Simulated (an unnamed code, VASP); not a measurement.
**Cross-check of Li2O (Fm-3m) between VASP and the unnamed code**

Wanted: the spread between two codes on one cell, functional and k mesh. The cell is taken from a series of runs on this material, whose earlier steps may have relaxed, scaled, displaced or heated it; both programs get it as it stands.

Method: plane waves, with VASP 6.6.1 beside it; HSE06, in the unnamed code.

## 1. Set-up

The structure is cubic, space group Fm-3m (No. 225). The conventional cell has a = 4.578 Å, b = 4.578 Å, c = 4.578 Å, α = 90.00°, β = 90.00°, γ = 90.00°. Nearest to Li lie 4 O at 1.98 Å. O has 8 Li at 1.98 Å nearest. Farther neighbours and most contacts between anions are not listed.

## 2. The unnamed code: single point, HSE06

The unnamed code runs on its PAW soft_1 files.

A single point takes one fixed geometry, so differences don't come from the geometry; what else differs is listed under the comparison.

Input file input.yaml:

```yaml
crystal:
  lattice:
    - [0.0, 2.28906309, 2.28906309]
    - [2.28906309, 0.0, 2.28906309]
    - [2.28906309, 2.28906309, 0.0]
  atoms:
    - { symbol: Li, position: [0.75, 0.75, 0.75] }
    - { symbol: Li, position: [0.25, 0.25, 0.25] }
    - { symbol: O, position: [0.0, 0.0, 0.0] }
basis:
  ecutwfc: 420.0
  ecutrho_ratio: 4
  xc_grid: 2
  fft_grid_basis: typed
  precision: f64
kpoints:
  mp_grid: { grid: [3, 3, 3] }
  band_path: { path: [VBM, CBM], npoints: 1 }
hamiltonian:
  xc: hse06
  pseudopotentials:
    kind: paw
    paw: { folder: soft_1, Li: "soft_1/Li.paw", O: "soft_1/O.paw" }
scf:
  max_iter: 100
  occupations: { method: fixed }
output:
  forces: true
checkpoint:
  write: "../host.hyb.run"
  compress: false
  write_wavefunctions: true
  write_every: 100000
```

Command:

```
dft run input.yaml --threads 4 --pin off --max-ram 14131MiB --backend cpu --events-out ev --progress --plain --runs-dir out
```

Numbers of over 12 decimals in the logs are rounded to 6 here.

The log of the run:

```text
exact exchange: scf.exx.singularity resolves to wigner_seitz, which cuts the screened interaction at the faces of the exchange supercell's Wigner-Seitz cell, so that each pair interacts once, at the shortest of its separations (the periodic images that this leaves out come, for a point-like exchange hole, to about 0.019 eV on a filled level). The cut falls within the interaction's reach, and what an exchange supercel [...]
Engine: dft, aarch64-unknown-linux-gnu
Pseudopotentials: kind: paw
Pseudopotential: Li, paw, valence charge 3, recommended cutoff 420 eV (normal), soft_1/Li.paw
Pseudopotential: O, paw, valence charge 6, recommended cutoff 420 eV (normal), soft_1/O.paw
Functional definition: HSE06
  parameter a = 0.25
  parameter omega = 0.11/bohr
  exchange = pbe_x - a*pbe_x_sr(omega) + a*exact_x_sr(omega)
  correlation = pbe_c
davidson cushion auto → on  (no smearing: the cushion is to keep the highest requested band from converging to the state above it; pin scf.eigensolver.cushion to override)
Crystal: 3 atoms, lattice volume = 23.989 Å³
Basis set: ecut = 420 eV, 459 PW (Γ), exchange–correlation on 48×48×48 points (8 copies of the dense FFT grid, shifted against one another)
Bands: 10, of which v1, the nominal top of the filled ones, is band 6 counted from 1 (5 counted from 0)
Symmetry: 48 space group operations
Space group: Fm-3m (ITA 225), of the structure as read, at distance tolerance 2.9e-5 Å
k-points: 4 of 27
Non-local potential: Li, projectors of the file, l = 0: 3, l = 1: 2, l = 2: 1
Non-local potential: O, projectors of the file, l = 0: 2, l = 1: 2, l = 2: 1
PAW form: soft (Blöchl's): semilocal exchange-correlation on the pseudo side does not see the compensation charge
PAW frozen core: O, regenerated for the run's functional, and the local potential with it (the file was generated under x = pbe(κ = 0.804, μ = 0.219515), c = pbe(β = 0.066725))
PAW one-centre angular grid: Li, 110 points (default); XC on 160 Gauss nodes
PAW one-centre angular grid: O, 110 points (default); XC on 96 Gauss nodes
Initial density: superposition of atomic densities (chi_scale 0.1, normalization cell, long waves kept (reshape's long-wave potential 0.00 eV rms))
Initial wavefunctions: pseudopotential atomic-orbital guess
Functional: x = pbe(κ = 0.804, μ = 0.219515), c = pbe(β = 0.066725), warm-up for x = pbe(κ = 0.804, μ = 0.219515) + 0.25 (exact − pbe) at short range (hse, ω = 0.207870 Å⁻¹), c = pbe(β = 0.066725); HSE06 as pw.x's `hse` composes it (authors' and Libxc's form: `xc: wpbeh`)
SCF iter   1: F=—  HF=-979.852306 eV  |F-HF|=—  |Δ(HF+E_count)|=         —  Δρ=4.93e-2  dr2=4.13e-1  ethr=1.00e-1  ⟨swp⟩=5.2  Hψ=150  notcnv=0
preconditioner: auto → none  [insulator: Δε(μ)=5.328 eV  Ē_g=16.066 eV  n_scr=8 (ndim 8)  ℏωp=21.4 eV  f_vac=0.000]
SCF iter   2: F=—  HF=-979.797541 eV  |F-HF|=—  |Δ(HF+E_count)|=   5.48e-2  Δρ=2.60e-2  dr2=9.50e-2  ethr=3.44e-3  ⟨swp⟩=3.0  Hψ=101  notcnv=0  defer=1
SCF iter   3: F=—  HF=-979.846963 eV  |F-HF|=—  |Δ(HF+E_count)|=   4.94e-2  Δρ=1.36e-2  dr2=3.61e-2  ethr=7.92e-4  ⟨swp⟩=3.2  Hψ=113  notcnv=0  defer=1
iter 4 solved again at ethr=9.26e-7 eV; its pass at ethr=3.01e-4 eV (dr2=1.11e-4 eV) is discarded
SCF iter   4: F=-979.838598 eV  HF=-979.838458 eV  |F-HF|=1.40e-4  |Δ(HF+E_count)|=   8.50e-3  Δρ=1.19e-3  dr2=1.45e-4  ethr=9.26e-7  ⟨swp⟩=3.8  Hψ=236  notcnv=0
SCF 1 stopped early in 4 iterations: F = -979.838598 eV  dr2 = 1.45e-4
  greatest PAW one-centre occupation: 1.000 electrons in one spin orbital (limit 2), on the Li atom at site 1 (counted from 0), in its partial waves of l = 0
Initial density: handed on by an earlier stage of this run
Initial wavefunctions: those handed on with the density
Functional: x = pbe(κ = 0.804, μ = 0.219515) + 0.25 (exact − pbe) at short range (hse, ω = 0.207870 Å⁻¹), c = pbe(β = 0.066725); HSE06 as pw.x's `hse` composes it (authors' and Libxc's form: `xc: wpbeh`)
Exchange kernel: α = 0.2500, screened, ω = 0.2079 Å⁻¹, Wigner–Seitz truncation, v(0) = 840.8296 eV·Å³, q-mesh 3×3×3, nearest image of the exchange supercell L = 9.71 Å, pair-density grid 15×15×15, without the augmentation charges, whose exchange is taken in its separable form by FFT convolution over the k-point mesh (sized by the pseudopotential files, 18×18×18 at the most), smooth part of the exact exchange by density-matrix convolution
Frozen-core exchange: fock
SCF iter   1: F=—  HF=-979.809023 eV  |F-HF|=—  |Δ(HF+E_count)|=         —  Δρ=6.37e-3  dr2=9.70e-3  ethr=1.21e-5  ⟨swp⟩=4.8  Hψ=178  notcnv=0
preconditioner: auto → none  [insulator: Δε(μ)=7.142 eV  Ē_g=18.532 eV  n_scr=8 (ndim 8)  ℏωp=21.4 eV  f_vac=0.000]
SCF iter   2: F=—  HF=-979.807014 eV  |F-HF|=—  |Δ(HF+E_count)|=   2.01e-3  Δρ=2.92e-3  dr2=1.18e-3  ethr=1.21e-5  ⟨swp⟩=3.0  Hψ=116  notcnv=0
SCF iter   3: F=—  HF=-979.809569 eV  |F-HF|=—  |Δ(HF+E_count)|=   2.56e-3  Δρ=7.18e-4  dr2=1.11e-4  ethr=6.96e-6  ⟨swp⟩=2.8  Hψ=103  notcnv=0
SCF iter   4: F=-979.809540 eV  HF=-979.809538 eV  |F-HF|=1.31e-6  |Δ(HF+E_count)|=   3.06e-5  Δρ=3.96e-5  dr2=3.03e-6  ethr=7.54e-7  ⟨swp⟩=2.8  Hψ=105  notcnv=0
SCF 2 stopped early in 4 iterations: F = -979.809540 eV  dr2 = 3.03e-6
hybrid outer 1: dexx = +3.385e-3 eV, tail = 1.11e-5 eV
Exchange kernel: α = 0.2500, screened, ω = 0.2079 Å⁻¹, Wigner–Seitz truncation, v(0) = 840.8296 eV·Å³, q-mesh 3×3×3, nearest image of the exchange supercell L = 9.71 Å, pair-density grid 15×15×15, without the augmentation charges, whose exchange is taken in its separable form by FFT convolution over the k-point mesh (sized by the pseudopotential files, 18×18×18 at the most), smooth part of the exact exchange by density-matrix convolution
Frozen-core exchange: fock
SCF iter   1: F=—  HF=-979.809611 eV  |F-HF|=—  |Δ(HF+E_count)|=         —  Δρ=7.50e-5  dr2=1.83e-6  ethr=4.62e-7  ⟨swp⟩=2.0  Hψ=96  notcnv=0
preconditioner: auto → none  [insulator: Δε(μ)=7.141 eV  Ē_g=18.504 eV  n_scr=8 (ndim 8)  ℏωp=21.4 eV  f_vac=0.001]
SCF iter   2: F=-979.809611 eV  HF=-979.809611 eV  |F-HF|=1.03e-9  |Δ(HF+E_count)|=   3.14e-7  Δρ=1.11e-5  dr2=4.69e-8  ethr=1.37e-8  ⟨swp⟩=3.2  Hψ=115  notcnv=0
SCF 3 converged in 2 iterations: F = -979.809611 eV  dr2 = 4.69e-8
  Residual-converged pass: ⟨swp⟩=3.2  Hψ=97  notcnv=0  max |occ|·‖R‖ = 5.7e-6 eV (tolerance 6.7e-6 eV)  dr2=4.75e-8  dr2_onsite=3.06e-9  max |Δocc| = 0.0e0
hybrid outer 2: dexx = +1.813e-7 eV, tail = 1.02e-7 eV, Δε = 1.98e-3 eV (about 2.62e-4 eV left of the loop's levels)
NSCF: frozen V_eff on 16 k-points
NSCF: frozen V_eff on 16 k-points
[...]
hybrid SCF converged: 2 outer / 6 inner (+4 warm-up), last move |dexx| = 1.81e-7 eV, tail = 1.02e-7 eV
Stability not checked: this state was not tested for a lower state beside it, because the functional holds exact exchange (a hybrid, or Hartree-Fock), whose exchange loop this test does not read (fock_operator; see scf.lower_state_search)
Free energy (F): -979.809611 eV
Frozen-core exchange: fock
Harris-Foulkes:  -979.809611 eV  (|F-HF|=1.03e-9)
Internal energy: -979.809611 eV  (E = F + TS)
E sigma→0 (E₀):  -979.809611 eV
Fermi energy:    1.860210 eV
--- Per-component energies (eV) ---
  E_band       = -199.995842
  E_kinetic    = 206.848634
  E_local      = -576.125102  (includes V_loc(G=0)·N_el)
  E_nonlocal   = 12.600351
  E_hartree    = 191.072029
  E_xc         = -74.268720
  E_vxc        = -94.184250  (∫ρ·V_xc dr)
  E_exx        = -42.748421  (= α·E_x^exact, valence–valence)
  E_paw        = -186.148416  (= ΣΔE_a)
  E_vpaw       = -45.782847  (= ΣTr[D̂ρ^β])
  E_aug_tail   = 0.001382  (compensation charges beyond the density's cutoff)
  E_ewald      = -511.014697
  E_core_change = -0.026660  (= ΣΔE_core)
  E_smearing   = -0.000000  (= −TS)
  E_closure    = 0.000008  (closes the sum)
  Σ components = -979.809611   (vs F -979.809611, Δ=-1.14e-13)
--- Forces (eV/Å), atoms counted from 1 ---
  atom   1  Li     0.00000000    -0.00000000     0.00000000
  atom   2  Li     0.00000000     0.00000000     0.00000000
  atom   3  O     -0.00000000     0.00000000    -0.00000000
  max |Σ_I F_I| component: 3.70e-17 eV/Å
--- Band table (eV) ---
  k-point 0: bands = ["-43.5772", "-43.2176", "-15.0863", "1.8602", "1.8602", "1.8602", "9.0002", "15.8708"]
  k-point 1: bands = ["-43.4752", "-43.2957", "-14.9035", "-0.5052", "1.4825", "1.4825", "11.3977", "15.3053"]
  k-point 2: bands = ["-43.4702", "-43.2915", "-14.8600", "0.3552", "0.6904", "0.6904", "9.3291", "17.1899"]
  k-point 3: bands = ["-43.3771", "-43.3767", "-14.7873", "-0.5220", "0.2891", "0.8881", "11.0244", "14.8869"]
  guard bands above this table: 2 of the run's 10 bands. The solve was not asked for them (output.publish_guard_bands: true or output.eigenvalues: true publishes all)
```

It took 20 s on 4 threads of Arm Neoverse V1, shared host; peak memory 0.31 GiB.

The column dr2 measures how far the density is from self-consistency, as an energy; F and HF (Harris–Foulkes) agree once it is small.

## 3. VASP: single point, HSE06

The same cell, functional and mesh now go to VASP, with its own data sets.

Lines of VASP's logs that name or quote its potential files are left out.

The run reads the wave functions of an earlier VASP run, which isn't shown here.

Input file INCAR:

```
SYSTEM = Li2O
PREC = Accurate
ENCUT = 650
EDIFF = 1E-06
NELM = 100
ISMEAR = 0
SIGMA = 0.01
LREAL = .FALSE.
ALGO = Normal
LHFCALC = .TRUE.
AEXX = 0.25
GGA = PE
HFSCREEN = 0.208
LASPH = .TRUE.
NBANDS = 12
PRECFOCK = Fast
LORBIT = 11
LWAVE = .FALSE.
LCHARG = .FALSE.
KPAR = 2
NCORE = 2
ISIF = 2
```

Input file POSCAR:

```
Li2O
1.0
    0.0000000000      2.2890630900      2.2890630900
    2.2890630900      0.0000000000      2.2890630900
    2.2890630900      2.2890630900      0.0000000000
Li O
2 1
Direct
    0.7500000000      0.7500000000      0.7500000000
    0.2500000000      0.2500000000      0.2500000000
    0.0000000000      0.0000000000      0.0000000000
```

Input file KPOINTS:

```
Automatic mesh
0
Gamma
3 3 3
0 0 0
```

Potentials, in the order of the species: Li_sv and O (PBE family, release 64).

Command:

```
mpirun -np 4 vasp_std
```

The log of the run:

```text
[banner, memory and clock lines left out]
running    4 mpi-ranks, on    1 nodes
 distrk:  each k-point on    2 cores,    2 groups
 distr:  one band on    2 cores,    1 groups

 POSCAR found type information on POSCAR LiO
 POSCAR found :  2 types and       3 ions
 LDA part: xc-table for (Slater+PW92), standard interpolation
 found WAVECAR, reading the header
 POSCAR, INCAR and KPOINTS ok, starting setup
 FFT: planning ... GRIDC
 FFT: planning ... GRID_SOFT
 FFT: planning ... GRID
 reading WAVECAR
 the WAVECAR file was read successfully
 initial charge from wavefunction
 entering main loop
       N       E                     dE             d eps       ncg     rms          rms(c)
DAV:   1    -0.166998912349E+02   -0.16700E+02   -0.40405E-01    96   0.616E+00    0.320E-01
DAV:   2    -0.167009597659E+02   -0.10685E-02   -0.67614E-03   116   0.815E-01    0.220E-01
DAV:   3    -0.167003039598E+02    0.65581E-03   -0.73379E-04   112   0.191E-01    0.146E-01
DAV:   4    -0.167000990095E+02    0.20495E-03   -0.84239E-05   104   0.957E-02    0.868E-02
DAV:   5    -0.167000300301E+02    0.68979E-04   -0.44870E-05   104   0.730E-02    0.475E-02
DAV:   6    -0.167000115659E+02    0.18464E-04   -0.11295E-05   112   0.376E-02    0.273E-02
   1 F= -.16700006E+02 E0= -.16700006E+02  d E =-.193719E-57
```

OUTCAR, selected parts (step 3):

```text
ion  position               nearest neighbor table
   1  0.750  0.750  0.750-   3 1.98   3 1.98   3 1.98   3 1.98   2 2.29   2 2.29   2 2.29   2 2.29
                             2 2.29   2 2.29
   2  0.250  0.250  0.250-   3 1.98   3 1.98   3 1.98   3 1.98   1 2.29   1 2.29   1 2.29   1 2.29
                             1 2.29   1 2.29
   3  0.000  0.000  0.000-   1 1.98   1 1.98   1 1.98   1 1.98   2 1.98   2 1.98   2 1.98   2 1.98

  LATTYP: Found a face centered cubic cell.
 ALAT       =     4.5781261800

 Subroutine GETGRP returns: Found 48 space group operations
 (whereof 48 operations were pure point group operations)

The static configuration has the point symmetry O_h .

 Found      4 irreducible k-points:

   k-points           NKPTS =      4   k-points in BZ     NKDIM =     27   number of bands    NBANDS=     12

   dimension x,y,z NGX =    28 NGY =   28 NGZ =   28
   dimension x,y,z NGXF=    56 NGYF=   56 NGZF=   56

   ENCUT  =  650.0 eV  47.77 Ry    6.91 a.u.   6.73  6.73  6.73*2*pi/ulx,y,z

   NELECT =      12.0000    total number of electrons

 k-points in reciprocal lattice and weights: Automatic mesh
   0.00000000  0.00000000  0.00000000       0.037
   0.33333333  0.00000000  0.00000000       0.296
   0.33333333  0.33333333  0.00000000       0.222
  -0.33333333  0.33333333  0.00000000       0.444

  exchange ACFDT corr.  =         0.00000000  see jH, gK, PRB 81, 115126

 average (electrostatic) potential at core
       1 -54.7632       2 -54.7632       3 -64.6588

 E-fermi :   0.3743

 k-point     1 :       0.0000    0.0000    0.0000
  band No.  band energies     occupation
    ...
      2     -44.8320      2.00000
      3     -16.6932      2.00000
      4       0.2623      2.00000
      5       0.2623      2.00000
      6       0.2623      2.00000
      7       7.4112      0.00000
      8      14.2421      0.00000
      9      14.2421      0.00000
     10      14.2422      0.00000
     11      21.5133      0.00000
    ...

 k-point     2 :       0.3333    0.0000    0.0000
  band No.  band energies     occupation
    ...
      2     -44.9104      2.00000
      3     -16.5028      2.00000
      4      -2.1020      2.00000
      5      -0.1135      2.00000
      6      -0.1135      2.00000
      7       9.8091      0.00000
      8      13.7069      0.00000
      9      14.6174      0.00000
     10      14.6174      0.00000
     11      19.6328      0.00000
    ...

 k-point     3 :       0.3333    0.3333    0.0000
  band No.  band energies     occupation
    ...
      2     -44.9062      2.00000
      3     -16.4571      2.00000
      4      -1.2455      2.00000
      5      -0.9033      2.00000
      6      -0.9033      2.00000
      7       7.7350      0.00000
      8      15.5701      0.00000
      9      15.5701      0.00000
     10      16.6035      0.00000
     11      17.0135      0.00000
    ...

  Total       -0.1800233     -0.1800233     -0.1800233      0.0000000     -0.0000000      0.0000000
  in kB      -12.0236437    -12.0236437    -12.0236437      0.0000000     -0.0000000      0.0000000
  external PRESSURE =     -12.0236437 kB  Pullay stress =       0.0000000 kB

  energy-cutoff  :      650.00
  volume of cell :       23.99
      direct lattice vectors                 reciprocal lattice vectors
     0.000000000  2.289063090  2.289063090    -0.218429978  0.218429978  0.218429978
     2.289063090  0.000000000  2.289063090     0.218429978 -0.218429978  0.218429978
     2.289063090  2.289063090  0.000000000     0.218429978  0.218429978 -0.218429978

 POSITION                                       TOTAL-FORCE (eV/Angst)
 -----------------------------------------------------------------------------------
      3.43359      3.43359      3.43359         0.000000      0.000000      0.000000
      1.14453      1.14453      1.14453        -0.000000     -0.000000     -0.000000
      0.00000      0.00000      0.00000        -0.000000      0.000000     -0.000000
 -----------------------------------------------------------------------------------
    total drift:                               -0.000000     -0.000000      0.000000

  FREE ENERGIE OF THE ION-ELECTRON SYSTEM (eV)
  ---------------------------------------------------
  free  energy   TOTEN  =       -16.7000061785 eV

  energy  without entropy=      -16.7000061785  energy(sigma->0) =      -16.70000618

 total charge
# of ion       s       p       d       tot
------------------------------------------
    1        2.035   0.096   0.000   2.131
    2        2.035   0.096   0.000   2.131
    3        1.535   3.543   0.000   5.077
--------------------------------------------------
tot          5.605   3.735   0.000   9.340

[... 1 further part left out ...]
```

The gap is read on the k-mesh alone, so it is an upper bound where the band edges lie off the mesh. The k-mesh is coarse for exact exchange; levels may shift by about 0.1 eV on a finer one.

## 4. Differences

Known differences besides the potentials themselves: exact exchange at q = 0 is treated differently, which shows on coarse meshes; VASP keeps PBE cores, the unnamed code makes them for the functional; fixed occupations in the unnamed code, narrow Gaussian smearing in VASP; the cutoff is 420 eV in the unnamed code and 650 eV in VASP; VASP takes a coarser grid for exact exchange (PRECFOCK = Fast). Total energies have different zeros and are not compared.

The two programs side by side:

| quantity | unnamed code | VASP | difference |
| --- | --- | --- | --- |
| gap on the k mesh (eV) | 7.140 | 7.149 | -0.009 |

A gap on the mesh is an upper bound, since the band edges may lie between its points.

## 5. Outcome

- difference in gap on the k mesh (single point, HSE06): -0.0089 eV

**Reading.** The difference in gap on the k mesh is -0.0089 eV (single point, HSE06), within the 0.08 eV picked in this series as the mark of a large difference. How closely two codes agree says nothing of how well the functional describes the real material.

[Lines on the potential files, build, host, timing and source positions are cut from VASP's logs without a mark.]

[Logs are printed without paths, hosts, clocks, repeated set-up lines and the standing remarks that a program may print on its own settings, such as how far it seeks lower states.]

[Hosts, paths, dates, database ids (printed as entryN), source tags and the programs' standing remarks are cut or masked in the printed files.]

[VASP runs that did not converge can be left out without a line of their own.]
